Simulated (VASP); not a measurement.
# RbLuS2 in VASP: notebook

Runs on RbLuS2. Level: PBEsol. Tasks: single point.

Everything below comes from runs of VASP 6.6.1. Logs are shortened: lines on timing, memory, paths and dates and some standing lists are left out, and cuts for length are marked.

**1. The cell of the first run**

Symmetry: R-3m, No. 166, trigonal system. Conventional cell: a = 3.935 Å, b = 3.935 Å, c = 22.618 Å, α = 90.00°, β = 90.00°, γ = 120.00°. Within 4.3 Å of Rb (site symmetry -3m) lie 6 S at 3.26 Å and 6 Rb at 3.93 Å. Within 3.5 Å of Lu (site symmetry -3m) lie 6 S at 2.69 Å. S (site symmetry 3m) has 3 Lu at 2.69 Å and 3 Rb at 3.26 Å within 3.5 Å.

**2. Single point, PBEsol**

INCAR

```
PREC = Accurate
ENCUT = 520
EDIFF = 1E-7
ISMEAR = 0
SIGMA = 0.01
LREAL = False
LASPH = True
NELM = 100
ALGO = Normal
ISIF = 2
LWAVE = False
LCHARG = False
GGA = PS
NBANDS = 31
```

KPOINTS

```
Automatic mesh
0
Gamma
  6 6 6
```

POSCAR

```
RbLuS2
1.0
    1.9673889618      1.1358725467      7.5393528476
   -1.9673889618      1.1358725467      7.5393528476
    0.0000000000     -2.2717450934      7.5393528476
Rb Lu S
1 1 2
Direct
    0.0000000000      0.0000000000      0.0000000000
    0.5000000000      0.5000000000      0.5000000000
    0.2302354638      0.2302354638      0.2302354638
    0.7697645362      0.7697645362      0.7697645362
```

Potentials or basis: VASP PAW PBE potentials, release 64 (Rb_sv, Lu, S).

Command:

```sh
$ cat potpaw_PBE.64/Rb_sv/POTCAR potpaw_PBE.64/Lu/POTCAR potpaw_PBE.64/S/POTCAR > POTCAR
$ mpirun -np 1 vasp_std > vasp.out
```

OUTCAR:

```text
PREC = Accurate
   ENCUT = 520
   EDIFF = 1E-7
   ISMEAR = 0
   LREAL = False
   LASPH = True
   NELM = 100
   ISIF = 2
   GGA = PS

 ion  position               nearest neighbor table
   1  0.000  0.000  0.000-   4 3.26   4 3.26   3 3.26   3 3.26   4 3.26   3 3.26   2 4.40   2 4.40
                             2 4.40   2 4.40   2 4.40   2 4.40
   2  0.500  0.500  0.500-   3 2.69   3 2.69   4 2.69   4 2.69   3 2.69   4 2.69   1 4.40   1 4.40
                             1 4.40   1 4.40   1 4.40   1 4.40
   3  0.230  0.230  0.230-   2 2.69   2 2.69   2 2.69   1 3.26   1 3.26   1 3.26
   4  0.770  0.770  0.770-   2 2.69   2 2.69   2 2.69   1 3.26   1 3.26   1 3.26

  LATTYP: Found a trigonal (rhomboedric) cell.
 ALAT       =     7.8741772351
 COS(alpha) =     0.8751466830

  Lattice vectors:

 A1 = (   1.9673889618,   1.1358725467,   7.5393528476)
 A2 = (  -1.9673889618,   1.1358725467,   7.5393528476)
 A3 = (   0.0000000000,  -2.2717450934,   7.5393528476)

Analysis of symmetry for initial positions (statically):
=====================================================================
 Subroutine PRICEL returns:
 Original cell was already a primitive cell.

 Routine SETGRP: Setting up the symmetry group for a
 trigonal (rhombohedral) supercell.

 Subroutine GETGRP returns: Found 12 space group operations
 (whereof 12 operations were pure point group operations)
 out of a pool of 12 trial point group operations.

The static configuration has the point symmetry D_3d.

Analysis of symmetry for dynamics (positions and initial velocities):
=====================================================================
 Subroutine PRICEL returns:
 Original cell was already a primitive cell.

 Routine SETGRP: Setting up the symmetry group for a
 trigonal (rhombohedral) supercell.

 Subroutine GETGRP returns: Found 12 space group operations
 (whereof 12 operations were pure point group operations)
 out of a pool of 12 trial point group operations.

The dynamic configuration has the point symmetry D_3d.

 Subroutine INISYM returns: Found 12 space group operations
 (whereof 12 operations are pure point group operations),
 and found     1 'primitive' translations

----------------------------------------------------------------------------------------

                                     Primitive cell

  volume of cell :     101.0893

  direct lattice vectors                    reciprocal lattice vectors
     1.967388962  1.135872547  7.539352848     0.254143949  0.146730077  0.044212460
    -1.967388962  1.135872547  7.539352848    -0.254143949  0.146730077  0.044212460
     0.000000000 -2.271745093  7.539352848     0.000000000 -0.293460155  0.044212460

  length of vectors
     7.874177235  7.874177235  7.874177235     0.296771973  0.296771973  0.296771973

  position of ions in fractional coordinates (direct lattice)
     0.000000000  0.000000000  0.000000000
     0.500000000  0.500000000  0.500000000
     0.230235464  0.230235464  0.230235464
     0.769764536  0.769764536  0.769764536

  ion indices of the primitive-cell ions
   primitive index   ion index
                 1           1
                 2           2
                 3           3
                 4           4

----------------------------------------------------------------------------------------

 KPOINTS: Automatic mesh

Automatic generation of k-mesh.
 Grid dimensions read from file:
 generate k-points for:    6    6    6

 Generating k-lattice:

  Cartesian coordinates                     Fractional coordinates (reciprocal lattice)
     0.042357325  0.024455013  0.007368743     0.166666667  0.000000000  0.000000000
    -0.042357325  0.024455013  0.007368743     0.000000000  0.166666667  0.000000000
     0.000000000 -0.048910026  0.007368743     0.000000000  0.000000000  0.166666667

  Length of vectors
     0.049461996  0.049461996  0.049461996

  Shift w.r.t. Gamma in fractional coordinates (k-lattice)
     0.000000000  0.000000000  0.000000000

 Subroutine IBZKPT returns following result:
 ===========================================

 Found     32 irreducible k-points:

 Following reciprocal coordinates:
            Coordinates               Weight
  0.000000  0.000000  0.000000      1.000000
  0.166667  0.000000  0.000000      6.000000
  0.333333  0.000000  0.000000      6.000000
  0.500000  0.000000  0.000000      3.000000
  0.166667  0.166667  0.000000      6.000000
  0.333333  0.166667  0.000000     12.000000
[... 16 lines left out ...]
  0.500000  0.500000  0.166667      6.000000
 -0.333333  0.500000  0.166667     12.000000
 [... further k-points ...]
   k-points           NKPTS =     32   k-points in BZ     NKDIM =     32   number of bands    NBANDS=     31
   number of dos      NEDOS =    301   number of ions     NIONS =      4
   total plane-waves  NPLWV = 216000
   dimension x,y,z NGX =    60 NGY =   60 NGZ =   60
   dimension x,y,z NGXF=   120 NGYF=  120 NGZF=  120
   ions per type =               1   1   2
   NGX,Y,Z   is equivalent  to a cutoff of  12.67, 12.67, 12.67 a.u.
   NGXF,Y,Z  is equivalent  to a cutoff of  25.34, 25.34, 25.34 a.u.
 SYSTEM =  unknown system
   PREC   = accura    normal or accurate (medium, high low for compatibility)
   ISTART =      0    job   : 0-new  1-cont  2-samecut
   ICHARG =      2    charge: 1-file 2-atom 10-const
   ISPIN  =      1    spin polarized calculation?
   LNONCOLLINEAR =      F non collinear calculations
   LSORBIT =      F    spin-orbit coupling
   LASPH  =      T    aspherical Exc in radial PAW
   ENCUT  =  520.0 eV  38.22 Ry    6.18 a.u.  14.64 14.64 14.64*2*pi/ulx,y,z
   NELM   =    100;   NELMIN=  2; NELMDL= -5     # of ELM steps
   EDIFF  = 0.1E-06   stopping-criterion for ELM
   LREAL  =      F    real-space projection
   EDIFFG = 0.1E-05   stopping-criterion for IOM
   NSW    =      0    number of steps for IOM
   IBRION =     -1    ionic relax: 0-MD 1-quasi-New 2-CG
   NFREE  =      0    steps in history (QN), initial steepest desc. (CG)
   ISIF   =      2    stress and relaxation
   ISYM   =      2    0-nonsym 1-usesym 2-fastsym
   POTIM  = 0.5000    time-step for ionic-motion
   TEBEG  =    0.0;   TEEND  =   0.0 temperature during run
   PSTRESS=    0.0 pullay stress
   NELECT =      46.0000    total number of electrons
   NUPDOWN=      -1.0000    fix difference up-down
   EMIN   =  10.00;   EMAX   =-10.00  energy-range for DOS
   EFERMI =   0.00;   METHOD = LEGACY
   ISMEAR =     0;   SIGMA  =   0.01  broadening in eV -4-tet -1-fermi 0-gaus
   EFERMI_NEDOS =   21; number of points for ismear=-14 and -15
   IALGO  =     38    algorithm
   IMIX   =      4    mixing-type and parameters
     AMIX     =   0.40;   BMIX     =  1.00
     AMIX_MAG =   1.60;   BMIX_MAG =  1.00
  volume/ion in A,a.u.               =      25.27       170.55
  Fermi-wavevector in a.u.,A,eV,Ry     =   1.259193  2.379530 21.572958  1.585568
  Thomas-Fermi vector in A             =   2.392765
   LORBIT       =      0    0 simple, 1 ext, 2 COOP (PROOUT), +10 PAW based schemes
   GGA     = PS    functional components
   LHFCALC =     F    Hartree Fock is set to
   AEXX    =    0.0000 exact exchange contribution
   IVDW    =     0    specifies the selected vdW correction
   LEPSILON=     F    determine dielectric tensor
   LRPA    =     F    only Hartree local field effects (RPA)
 non-spin polarized calculation
 Gauss-broadening in eV      SIGMA  =   0.01
  energy-cutoff  :      520.00
  volume of cell :      101.09
 maximum number of plane-waves:      2765
 NGX is ok and might be reduce to    60
   NGX = 29   NGY = 29   NGZ = 29

 number of electron      46.0000000 magnetization

 Free energy of the ion-electron system (eV)
  ---------------------------------------------------
  ext. energy  EPLUGINS =         0.00000000
  ---------------------------------------------------
  free energy    TOTEN  =       -22.12090961 eV

  energy without entropy =      -22.12090961  energy(sigma->0) =      -22.12090961

 E-fermi :   2.0403     XC(G=0):  -9.5877

 val. band max:        1.9504877237   @ k =   0.0000   0.0000   0.0000
 cond. band min:       4.0216322603   @ k =   0.5000   0.5000   0.0000
 fundamental gap:      2.0711445366
 Fermi energy:         2.0402629001

 k-point     1 :       0.0000    0.0000    0.0000
  band No.  band energies     occupation
      1     -52.9757      2.00000
      2     -24.0263      2.00000
      3     -23.7225      2.00000
      4     -23.6048      2.00000
      5     -23.6048      2.00000
      6      -9.8991      2.00000
[... 23 lines left out ...]
     30       7.6242      0.00000
     31       8.3981      0.00000

 k-point     2 :       0.1667    0.0000    0.0000
  band No.  band energies     occupation
      1     -52.9748      2.00000
      2     -24.0086      2.00000
      3     -23.7151      2.00000
      4     -23.6405      2.00000
      5     -23.6125      2.00000
      6      -9.7362      2.00000
[... 23 lines left out ...]
     30       8.0360      0.00000
     31       9.1922      0.00000

 k-point     3 :       0.3333    0.0000    0.0000
  band No.  band energies     occupation
      1     -52.9731      2.00000
      2     -23.9728      2.00000
      3     -23.7126      2.00000
      4     -23.6982      2.00000
      5     -23.6280      2.00000
      6      -9.4696      2.00000
[... 23 lines left out ...]
     30       8.5297      0.00000
     31       9.0533      0.00000

 k-point     4 :       0.5000    0.0000    0.0000
  band No.  band energies     occupation
      1     -52.9723      2.00000
      2     -23.9548      2.00000
      3     -23.7460      2.00000
      4     -23.6917      2.00000
      5     -23.6356      2.00000
      6      -9.4850      2.00000
[... 635 lines left out ...]
     30       8.8885      0.00000
     31       9.0393      0.00000

 k-point    23 :       0.5000    0.5000    0.1667
  band No.  band energies     occupation
      1     -52.9731      2.00000
      2     -23.9729      2.00000
      3     -23.7127      2.00000
      4     -23.6980      2.00000
      5     -23.6280      2.00000
      6      -9.4742      2.00000
[... 23 lines left out ...]
     30       8.6073      0.00000
     31       8.7920      0.00000

 k-point    24 :      -0.3333    0.5000    0.1667
  band No.  band energies     occupation
      1     -52.9723      2.00000
      2     -23.9544      2.00000
      3     -23.7277      2.00000
      4     -23.6923      2.00000
      5     -23.6543      2.00000
      6      -9.2837      2.00000
[... 23 lines left out ...]
     30       8.8396      0.00000
     31       9.0143      0.00000

 [... further k-points ...]
[... 5 lines left out ...]
  --------------------------------------------------------------------------------------
  -------------------------------------------------------------------------------------
  Total        0.0841379      0.0841379      0.1148434      0.0000000     -0.0000000     -0.0000000
  in kB        1.3335128      1.3335128      1.8201679      0.0000000     -0.0000000     -0.0000000
  external PRESSURE =       1.4957312 kB  Pullay stress =       0.0000000 kB

 VOLUME and BASIS-vectors are now :
 -----------------------------------------------------------------------------
  energy-cutoff  :      520.00
  volume of cell :      101.09
      direct lattice vectors                 reciprocal lattice vectors
     1.967388962  1.135872547  7.539352848     0.254143949  0.146730077  0.044212460
    -1.967388962  1.135872547  7.539352848    -0.254143949  0.146730077  0.044212460
     0.000000000 -2.271745093  7.539352848     0.000000000 -0.293460155  0.044212460

 POSITION                                       TOTAL-FORCE (eV/Angst)
 -----------------------------------------------------------------------------------
      0.00000      0.00000      0.00000         0.000000      0.000000      0.000000
      0.00000      0.00000     11.30903         0.000000      0.000000     -0.000000
      0.00000      0.00000      5.20748         0.000000      0.000000      0.023182
      0.00000      0.00000     17.41058         0.000000     -0.000000     -0.023182
 -----------------------------------------------------------------------------------
    total drift:                               -0.000000     -0.000000     -0.000000

  FREE ENERGIE OF THE ION-ELECTRON SYSTEM (eV)
  ---------------------------------------------------
  free  energy   TOTEN  =       -22.1209096061 eV

  energy  without entropy=      -22.1209096061  energy(sigma->0) =      -22.12090961
```

Wall time 4.4 min (1 thread of Intel Xeon 6975P-C (Granite Rapids), shared host); peak memory 0.56 GiB.

Results:

| Quantity | Value |
| --- | --- |
| Free energy | -22.1209 eV |
| Pressure | 0.1 GPa |
| Largest force | 0.023 eV/Å |
| Band gap on the k mesh | 2.07 eV, indirect (least direct gap 2.92 eV) |

Forces in eV/Å, atoms in the order of the input:
```
Rb   0.000  0.000  0.000
Lu   0.000  0.000  0.000
S    0.000  0.000  0.023
S    0.000  0.000 -0.023
```

Caveat: the PAW data sets were made with another functional, which shifts forces and pressure a little; spin-orbit coupling is left out, which moves the levels of the heavy elements. A k mesh can miss the band edges.

(Part 1 of 2 ends here.)
